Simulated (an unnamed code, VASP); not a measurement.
## TaSe2: VASP beside the unnamed code

Aim: how closely do two programs agree when they are given the same cell, functional and k mesh?

Method: plane waves, with VASP 6.6.1 beside it; single point at PBEsol, in the unnamed code.

## Step 1: Starting point

It takes space group P6_3/mmc (No. 194, hexagonal). The conventional cell has a = 3.430 Å, b = 3.430 Å, c = 12.710 Å, α = 90.00°, β = 90.00°, γ = 120.00°. Nearest to Ta lie 6 Se at 2.60 Å. Se has 3 Ta at 2.60 Å nearest. Farther neighbours and most contacts between anions are not listed.

Coordinates:

```cif
data_structure
_symmetry_space_group_name_H-M 'P 1'
_symmetry_Int_Tables_number 1
_cell_length_a 3.4300
_cell_length_b 3.4300
_cell_length_c 12.7100
_cell_angle_alpha 90.000
_cell_angle_beta 90.000
_cell_angle_gamma 120.000
_cell_volume 129.50
loop_
_atom_site_label
_atom_site_type_symbol
_atom_site_fract_x
_atom_site_fract_y
_atom_site_fract_z
_atom_site_occupancy
Ta1 Ta 0.00000 0.00000 0.75000 1
Ta2 Ta 0.00000 0.00000 0.25000 1
Se3 Se 0.66667 0.33333 0.88200 1
Se4 Se 0.33333 0.66667 0.38200 1
Se5 Se 0.66667 0.33333 0.61800 1
Se6 Se 0.33333 0.66667 0.11800 1
```

## Step 2: VASP: single point, PBEsol

With cell and atoms fixed, the geometry can't cause a difference; cores, projectors, grids and the points listed under the comparison can.

Lines of VASP's logs that name or quote its potential files are left out.

File INCAR:

```
SYSTEM = TaSe2
PREC = Accurate
ENCUT = 400
EDIFF = 1E-05
NELM = 100
ISMEAR = 0
SIGMA = 0.05
LREAL = .FALSE.
ALGO = Normal
GGA = PS
NBANDS = 29
LASPH = .TRUE.
LORBIT = 11
LWAVE = .FALSE.
LCHARG = .FALSE.
KPAR = 8
```

File POSCAR:

```
TaSe2
1.0
    3.4300000000      0.0000000000      0.0000000000
   -1.7150000000      2.9704671350      0.0000000000
    0.0000000000      0.0000000000     12.7100000000
Ta Se
2 4
Direct
    0.0000000000      0.0000000000      0.7500000000
    0.0000000000      0.0000000000      0.2500000000
    0.6666666667      0.3333333333      0.8820000000
    0.3333333333      0.6666666667      0.3820000000
    0.6666666667      0.3333333333      0.6180000000
    0.3333333333      0.6666666667      0.1180000000
```

File KPOINTS:

```
Automatic mesh
0
Gamma
8 8 2
0 0 0
```

Potentials, in the order of the species: Ta_pv and Se (PBE family, release 64).

Command:

```bash
> mpirun -np 8 vasp_std
```

Numbers of over 12 decimals in the logs are rounded to 6 here.

The log of the run:

```text
[banner, memory and clock lines left out]
running    8 mpi-ranks, on    1 nodes
 distrk:  each k-point on    1 cores,    8 groups
 distr:  one band on    1 cores,    1 groups

 POSCAR found type information on POSCAR TaSe
 POSCAR found :  2 types and       6 ions
|                                                                             |
|           W    W    AA    RRRRR   N    N  II  N    N   GGGG   !!!           |
|           W    W   A  A   R    R  NN   N  II  NN   N  G    G  !!!           |
|           W    W  A    A  R    R  N N  N  II  N N  N  G       !!!           |
|           W WW W  AAAAAA  RRRRR   N  N N  II  N  N N  G  GGG   !            |
|           WW  WW  A    A  R   R   N   NN  II  N   NN  G    G                |
|           W    W  A    A  R    R  N    N  II  N    N   GGGG   !!!           |
|                                                                             |
|     For optimal performance we recommend to set                             |
|       NCORE = 2 up to number-of-cores-per-socket                            |
|     NCORE specifies how many cores store one orbital (NPAR=cpu/NCORE).      |
|     This setting can greatly improve the performance of VASP for DFT.       |
|     The default, NCORE=1 might be grossly inefficient on modern             |
|     multi-core architectures or massively parallel machines. Do your        |
|     Unfortunately you need to use the default for GW and RPA                |
|     calculations (for HF NCORE is supported but not extensively tested      |
|     yet).                                                                   |
|                                                                             |

|                                                                             |
|               ----> ADVICE to this user running VASP <----                  |
|                                                                             |
|     You enforced a specific xc type in the INCAR file but a different       |
|     [... a line on the potential file left out ...]
|     I HOPE YOU KNOW WHAT YOU ARE DOING!                                     |
|                                                                             |

 LDA part: xc-table for (Slater+PW92), standard interpolation
 POSCAR, INCAR and KPOINTS ok, starting setup
 FFT: planning ... GRIDC
 FFT: planning ... GRID_SOFT
 FFT: planning ... GRID
 WAVECAR not read
 entering main loop
       N       E                     dE             d eps       ncg     rms          rms(c)
DAV:   1     0.300311676490E+03    0.30031E+03   -0.20257E+04  1280   0.120E+03
DAV:   2    -0.289004665255E+02   -0.32921E+03   -0.31875E+03  1428   0.307E+02
DAV:   3    -0.472578072647E+02   -0.18357E+02   -0.18087E+02  1432   0.668E+01
DAV:   4    -0.476817676088E+02   -0.42396E+00   -0.41597E+00  1456   0.961E+00
DAV:   5    -0.476907329092E+02   -0.89653E-02   -0.89559E-02  1439   0.126E+00    0.219E+01
DAV:   6    -0.457967287425E+02    0.18940E+01   -0.88158E+00  1389   0.149E+01    0.103E+01
DAV:   7    -0.455906450680E+02    0.20608E+00   -0.27207E+00  1411   0.667E+00    0.403E+00
DAV:   8    -0.454858121812E+02    0.10483E+00   -0.42517E-01  1477   0.358E+00    0.697E-01
DAV:   9    -0.454846570400E+02    0.11551E-02   -0.35160E-02  1529   0.869E-01    0.322E-01
DAV:  10    -0.454837623740E+02    0.89467E-03   -0.12642E-02  1483   0.622E-01    0.132E-01
DAV:  11    -0.454836011312E+02    0.16124E-03   -0.18498E-03  1494   0.228E-01    0.707E-02
DAV:  12    -0.454836097168E+02   -0.85857E-05   -0.84912E-05  1417   0.601E-02
   1 F= -.45483610E+02 E0= -.45480161E+02  d E =-.689644E-02
```

Hardware: 8 MPI ranks of AMD EPYC 7R13 (Zen 3), shared host.

From OUTCAR (step 2):

```text
ion  position               nearest neighbor table
   1  0.000  0.000  0.750-   3 2.60   5 2.60   3 2.60   5 2.60   3 2.60   5 2.60
   2  0.000  0.000  0.250-   4 2.60   6 2.60   4 2.60   6 2.60   4 2.60   6 2.60
   3  0.667  0.333  0.882-   1 2.60   1 2.60   1 2.60
   4  0.333  0.667  0.382-   2 2.60   2 2.60   2 2.60
   5  0.667  0.333  0.618-   1 2.60   1 2.60   1 2.60
   6  0.333  0.667  0.118-   2 2.60   2 2.60   2 2.60

  LATTYP: Found a hexagonal cell.
 ALAT       =     3.4300000000
 C/A-ratio  =     3.7055393586

 Subroutine GETGRP returns: Found 24 space group operations
 (whereof 12 operations were pure point group operations)

The static configuration has the point symmetry D_3d.
 The point group associated with its full space group is D_6h.

 Found     20 irreducible k-points:

   k-points           NKPTS =     20   k-points in BZ     NKDIM =     20   number of bands    NBANDS=     29

   dimension x,y,z NGX =    24 NGY =   24 NGZ =   84
   dimension x,y,z NGXF=    48 NGYF=   48 NGZF=  168

   ENCUT  =  400.0 eV  29.40 Ry    5.42 a.u.   5.59  5.59 20.73*2*pi/ulx,y,z

   NELECT =      46.0000    total number of electrons

 k-points in reciprocal lattice and weights: Automatic mesh
   0.00000000  0.00000000  0.00000000       0.008
   0.12500000  0.00000000  0.00000000       0.047
   0.25000000  0.00000000  0.00000000       0.047
   0.37500000  0.00000000  0.00000000       0.047
   0.50000000  0.00000000  0.00000000       0.023
   0.12500000  0.12500000  0.00000000       0.047
   0.25000000  0.12500000  0.00000000       0.094
   0.37500000  0.12500000  0.00000000       0.094
   0.25000000  0.25000000  0.00000000       0.047
[...]
0.25000000  0.25000000  0.50000000       0.047
   0.37500000  0.25000000  0.50000000       0.047

 average (electrostatic) potential at core
       1 -38.5180       2 -38.5180       3 -53.6347       4 -53.6347       5 -53.6347
       6 -53.6347

 E-fermi :   4.1308

 k-point     1 :       0.0000    0.0000    0.0000
  band No.  band energies     occupation
    ...
     18       3.2427      2.00000
     19       3.2427      2.00000
     20       3.2909      2.00000
     21       3.2909      2.00000
     22       4.0433      1.98672
     23       4.3187      0.00000
     24       5.4039      0.00000
     25       7.2107      0.00000
     26       7.2112      0.00000
     27       7.3468      0.00000
    ...

 k-point     2 :       0.1250    0.0000    0.0000
  band No.  band energies     occupation
    ...
     18       2.5606      2.00000
     19       2.8630      2.00000
     20       2.9686      2.00000
     21       2.9744      2.00000
     22       4.0008      1.99977
     23       4.2853      0.00001
     24       4.9273      0.00000
     25       6.7406      0.00000
     26       7.0870      0.00000
     27       7.1000      0.00000
    ...

 k-point     3 :       0.2500    0.0000    0.0000
  band No.  band energies     occupation
    ...
     20       2.6780      2.00000
     21       2.8352      2.00000
     22       3.6218      2.00000
     23       3.8039      2.00000
     24       4.1109      1.42791
     25       6.3423      0.00000
     26       6.8596      0.00000
     27       7.1582      0.00000
     28       7.1697      0.00000
     29       7.5879      0.00000

  Total       -0.9991376     -0.9991376     -0.6606860      0.0000000      0.0000000      0.0000000
  in kB      -12.3615086    -12.3615086     -8.1741249      0.0000000      0.0000000      0.0000000
  external PRESSURE =     -10.9657141 kB  Pullay stress =       0.0000000 kB

  energy-cutoff  :      400.00
  volume of cell :      129.50
      direct lattice vectors                 reciprocal lattice vectors
     3.430000000  0.000000000  0.000000000     0.291545190  0.168323694  0.000000000
    -1.715000000  2.970467135  0.000000000     0.000000000  0.336647387  0.000000000
     0.000000000  0.000000000 12.710000000     0.000000000  0.000000000  0.078678206

 POSITION                                       TOTAL-FORCE (eV/Angst)
 -----------------------------------------------------------------------------------
      0.00000      0.00000      9.53250        -0.000000     -0.000000      0.000000
      0.00000      0.00000      3.17750        -0.000000     -0.000000      0.000000
      1.71500      0.99016     11.21022         0.000000     -0.000000     -0.108213
     -0.00000      1.98031      4.85522         0.000000      0.000000     -0.108213
      1.71500      0.99016      7.85478         0.000000     -0.000000      0.108213
     -0.00000      1.98031      1.49978        -0.000000      0.000000      0.108213
 -----------------------------------------------------------------------------------
    total drift:                                0.000000      0.000000      0.000000

  FREE ENERGIE OF THE ION-ELECTRON SYSTEM (eV)
  ---------------------------------------------------
  free  energy   TOTEN  =       -45.4836097168 eV

  energy  without entropy=      -45.4767132753  energy(sigma->0) =      -45.48016150

 total charge
# of ion       s       p       d       tot
------------------------------------------
    1        0.289   6.180   2.319   8.788
    2        0.289   6.180   2.319   8.788
    3        1.471   2.355   0.056   3.882
    4        1.471   2.355   0.056   3.882
    5        1.471   2.355   0.056   3.882
    6        1.471   2.355   0.056   3.882
--------------------------------------------------
tot          6.463  21.781   4.860  33.105

[... 3 further parts left out ...]
```

The run ends at a pressure of -1.10 GPa, with forces up to 0.11 eV/Å.

## Step 3: unnamed code: single point, PBEsol

The unnamed code runs on its default PAW (the set named soft_2) files.

The same cell, functional, mesh and smearing now go to the unnamed code, which takes its cutoff from its data sets.

File input.yaml:

```yaml
crystal:
  lattice:
    - [3.43, 0.0, 0.0]
    - [-1.715, 2.970467135, 0.0]
    - [0.0, 0.0, 12.71]
  atoms:
    - { symbol: Ta, position: [0.0, 0.0, 0.75] }
    - { symbol: Ta, position: [0.0, 0.0, 0.25] }
    - { symbol: Se, position: [0.6666666667, 0.3333333333, 0.882] }
    - { symbol: Se, position: [0.3333333333, 0.6666666667, 0.382] }
    - { symbol: Se, position: [0.6666666667, 0.3333333333, 0.618] }
    - { symbol: Se, position: [0.3333333333, 0.6666666667, 0.118] }
hamiltonian:
  xc: pbesol
  pseudopotentials: { kind: paw }
kpoints:
  mp_grid: { grid: [8, 8, 2] }
scf:
  occupations: { method: gaussian, width: 0.05 }
  n_extra_bands: 5
output:
  forces: true
  stress: true
  eigenvalues: true
```

Command:

```bash
> dft run input.yaml --threads 4 --pin off --max-ram 9216MiB --backend cpu --events-out ev --progress --plain --runs-dir out
```

The log of the run:

```text
scf.n_extra_bands = 5 over 45 filled bands (N_el = 90.0): the run solves 50 bands
Engine: dft, aarch64-unknown-linux-gnu
Pseudopotentials: kind: paw
Pseudopotential: Ta, paw, valence charge 13, recommended cutoff 420 eV (normal), Ta.paw
Pseudopotential: Se, paw, valence charge 16, recommended cutoff 420 eV (normal), Se.paw
Functional definition: PBEsol
  exchange = pbesol_x
  correlation = pbesol_c
Crystal: 6 atoms, lattice volume = 129.498 Å³
Basis set: ecut = 420 eV, 2515 PW (Γ), exchange–correlation on 48×48×180 points (8 copies of the dense FFT grid, shifted against one another)
Bands: 50, of which v1, the nominal top of the filled ones, is band 45 counted from 1 (44 counted from 0)
Symmetry: 24 space group operations
Space group: P63/mmc (ITA 194), of the structure as read, at distance tolerance 5.1e-5 Å
k-points: 20 of 128
Non-local potential: Ta, projectors of the file, l = 0: 3, l = 1: 2, l = 2: 2, l = 3: 1
Non-local potential: Se, projectors of the file, l = 0: 2, l = 1: 2, l = 2: 3, l = 3: 1
PAW form: soft (Blöchl's): semilocal exchange-correlation on the pseudo side does not see the compensation charge
PAW frozen core: Ta, regenerated for the run's functional, and the local potential with it (the file was generated under x = pbe(κ = 0.804, μ = 0.219515), c = pbe(β = 0.066725))
PAW frozen core: Se, regenerated for the run's functional, and the local potential with it (the file was generated under x = pbe(κ = 0.804, μ = 0.219515), c = pbe(β = 0.066725))
PAW one-centre angular grid: Ta, 590 points (default); XC on 64 Gauss nodes
PAW one-centre angular grid: Se, 590 points (default); XC on 64 Gauss nodes
Initial density: superposition of atomic densities (neutral atoms: chi_scale 0, normalization atom), corrected by the library's trained network
Initial wavefunctions: pseudopotential atomic-orbital guess
Functional: x = pbesol(κ = 0.804, μ = 0.123457), c = pbesol(β = 0.046)
SCF iter   1: F=—  HF=-41314.834445 eV  |F-HF|=—  |Δ(HF+E_count)|=         —  Δρ=3.85e-3  dr2=1.45e-2  ethr=1.77e-3  ⟨swp⟩=5.8  Hψ=3732  notcnv=0
preconditioner: auto → LDOS  [insulator: Δε(μ)=0.055 eV  Ē_g=7.597 eV  σ=0.050 eV  W_gap=0.56  n_scr=40 (ndim 8)  ℏωp=19.0 eV  f_vac=0.028  D(μ)=5.15/eV (n_scr^D=52)  ε∞_Penn≈7.3  β→1.0]
SCF iter   2: F=—  HF=-41314.840143 eV  |F-HF|=—  |Δ(HF+E_count)|=   5.70e-3  Δρ=1.13e-3  dr2=1.81e-3  ethr=1.61e-5  ⟨swp⟩=2.0  Hψ=2131  notcnv=0  defer=9
SCF iter   3: F=—  HF=-41314.839404 eV  |F-HF|=—  |Δ(HF+E_count)|=   7.38e-4  Δρ=5.11e-4  dr2=4.56e-4  ethr=2.01e-6  ⟨swp⟩=2.0  Hψ=1851  notcnv=0  defer=9
SCF iter   4: F=—  HF=-41314.839211 eV  |F-HF|=—  |Δ(HF+E_count)|=   1.93e-4  Δρ=1.89e-4  dr2=7.65e-5  ethr=5.06e-7  ⟨swp⟩=2.0  Hψ=1848  notcnv=0  defer=9
SCF iter   5: F=—  HF=-41314.839193 eV  |F-HF|=—  |Δ(HF+E_count)|=   1.82e-5  Δρ=5.28e-5  dr2=3.54e-6  ethr=8.50e-8  ⟨swp⟩=3.0  Hψ=1866  notcnv=0  defer=9
SCF iter   6: F=—  HF=-41314.839193 eV  |F-HF|=—  |Δ(HF+E_count)|=   5.73e-8  Δρ=9.62e-6  dr2=3.12e-7  ethr=3.93e-9  ⟨swp⟩=3.0  Hψ=1910  notcnv=0  defer=9
SCF iter   7: F=-41314.839193 eV  HF=-41314.839193 eV  |F-HF|=6.43e-9  |Δ(HF+E_count)|=   3.33e-8  Δρ=2.38e-6  dr2=8.62e-9  ethr=1.11e-10  ⟨swp⟩=5.3  Hψ=3574  notcnv=0
SCF 1 converged in 7 iterations: F = -41314.839193 eV  dr2 = 8.62e-9
  greatest PAW one-centre occupation: 1.000 electrons in one spin orbital (limit 2), on the Se atom at site 5 (counted from 0), in its partial waves of l = 2
SCF converged after 7 iterations
Free energy (F): -41314.839193 eV
Harris-Foulkes:  -41314.839193 eV  (|F-HF|=6.43e-9)
Internal energy: -41314.832263 eV  (E = F + TS)
E sigma→0 (E₀):  -41314.835728 eV
Entropy (-TS):   -0.006929 eV (-1.155 meV/atom)
Fermi energy:    11.329719 eV
--- Per-component energies (eV) ---
  E_band       = -1731.777375
  E_kinetic    = 1208.028373
  E_local      = -10999.455531  (includes V_loc(G=0)·N_el)
  E_nonlocal   = -2336.588702
  E_hartree    = 5278.736991
  E_xc         = -848.766000
  E_vxc        = -801.933106  (∫ρ·V_xc dr)
  E_paw        = -24016.329025  (= ΣΔE_a)
  E_vpaw       = 640.700939  (= ΣTr[D̂ρ^β])
  E_aug_tail   = -0.002006  (compensation charges beyond the density's cutoff)
  E_ewald      = -9604.917458
  E_core_change = 4.461095  (= ΣΔE_core)
  E_smearing   = -0.006929  (= −TS)
  E_closure    = -0.000000  (closes the sum)
  Σ components = -41314.839193   (vs F -41314.839193, Δ=0.00e0)
--- Forces (eV/Å), atoms counted from 1 ---
  atom   1  Ta     0.00000000     0.00000000     0.00000000
  atom   2  Ta    -0.00000000    -0.00000000    -0.00000000
  atom   3  Se     0.00000000     0.00000000    -0.15168723
  atom   4  Se    -0.00000000    -0.00000000    -0.15168723
  atom   5  Se    -0.00000000     0.00000000     0.15168723
  atom   6  Se    -0.00000000    -0.00000000     0.15168723
  max |Σ_I F_I| component: 5.55e-17 eV/Å
--- Stress (GPa, compression-positive) ---
       -1.440581      -0.000000      -0.000000
        0.000000      -1.440581       0.000000
       -0.000000       0.000000      -1.162037
  P = ⅓ Tr σ = -1.3477 GPa (-13.477 kbar)
--- Band table (eV; the first three rows and the last of 20) ---
  k-point 0: bands = [... 41 lower, 10.4883, 10.4883, 11.2299, 11.5182, 12.5990, 14.4066, 14.4066, 14.5382, ... 1 higher]
  k-point 1: bands = [... 41 lower, 10.4649, 10.4649, 10.4649, 12.3643, 12.3643, 14.4526, 14.4526, 14.4526, ... 1 higher]
  k-point 2: bands = [... 41 lower, 10.1666, 10.1699, 11.1872, 11.4848, 12.1235, 13.9362, 14.2844, 14.2938, ... 1 higher]
  k-point 19: bands = [... 41 lower, 8.4733, 9.5290, 9.5290, 11.8316, 11.8316, 13.7566, 13.7566, 14.7325, ... 1 higher]
```

The job ended after 3.4 s (4 threads of Arm Neoverse N1, shared host; peak memory 0.53 GiB; 12 s of CPU time).

The run ends at a pressure of -1.35 GPa, with forces up to 0.15 eV/Å.

## Step 4: Side by side

Known differences besides the potentials themselves: the data sets hold 90 valence electrons in the unnamed code (default PAW (the set named soft_2) files) and 46 in VASP; the cutoff is 420 eV in the unnamed code and 400 eV in VASP; the unnamed code makes its cores anew for this functional, VASP keeps those of its PBE data sets. Total energies have different zeros and are not compared.

Compared:

```tsv
quantity	unnamed code	VASP	difference
pressure (GPa)	-1.35	-1.10	-0.25
```

Forces (eV/Å; atoms numbered as in POSCAR):

```tsv
atom	unnamed code x, y, z	VASP x, y, z
Ta1	0.000, 0.000, 0.000	0.000, 0.000, 0.000
Ta2	0.000, 0.000, 0.000	0.000, 0.000, 0.000
Se3	0.000, 0.000, -0.152	0.000, 0.000, -0.108
Se4	0.000, 0.000, -0.152	0.000, 0.000, -0.108
Se5	0.000, 0.000, 0.152	0.000, 0.000, 0.108
Se6	0.000, 0.000, 0.152	0.000, 0.000, 0.108
```

The forces differ by 20 meV/Å r.m.s., which is 40.2 % of the r.m.s. force of 0.05 eV/Å (both taken over all components).

## Step 5: What the set-up changes

Further runs change the set-up of one program: the unnamed code's method, potentials or start, or VASP's data sets, cutoff or form of LDA. The table gives the unnamed code less VASP for each quantity, since a change that brings one quantity closer may part another.

```tsv
run	r.m.s. force difference (meV/Å)	pressure (GPa)
as above	20	-0.25
cores kept as stored	19	-0.22
The unnamed code's larger PAW set (cutoff 640 eV)	16	-0.18
norm-conserving potentials (cutoff 1170 eV)	16	-0.17
```

Wall times of the further runs, in the table's order: the unnamed code 4.3 s, the unnamed code 11 s and the unnamed code 22 s, on 4 threads of Arm Neoverse N1, shared host.

## Step 6: What came out

```json
{"r.m.s. force difference (single point, PBEsol)": "20 meV/Å"}
```

In words: The r.m.s. force difference is 20 meV/Å (single point, PBEsol), beyond the 12 meV/Å picked in this series as the mark of a large difference. Single point, PBEsol, the unnamed code's larger PAW set (cutoff 640 eV): the difference in pressure goes from -0.25 to -0.18 GPa. Single point, PBEsol, norm-conserving potentials (cutoff 1170 eV): the difference in pressure goes from -0.25 to -0.17 GPa. 1 further run of this series is not shown here. Such differences can come from data sets, numerical settings and the points named under the comparisons, not from the functional's error against experiment.

[Lines on the potential files, build, host, timing and source positions are cut from VASP's logs without a mark.]

[Logs are printed without paths, hosts, clocks, repeated set-up lines and the standing remarks that a program may print on its own settings, such as how far it seeks lower states.]

[Hosts, paths, dates, database ids (printed as entryN), source tags and the programs' standing remarks are cut or masked in the printed files.]
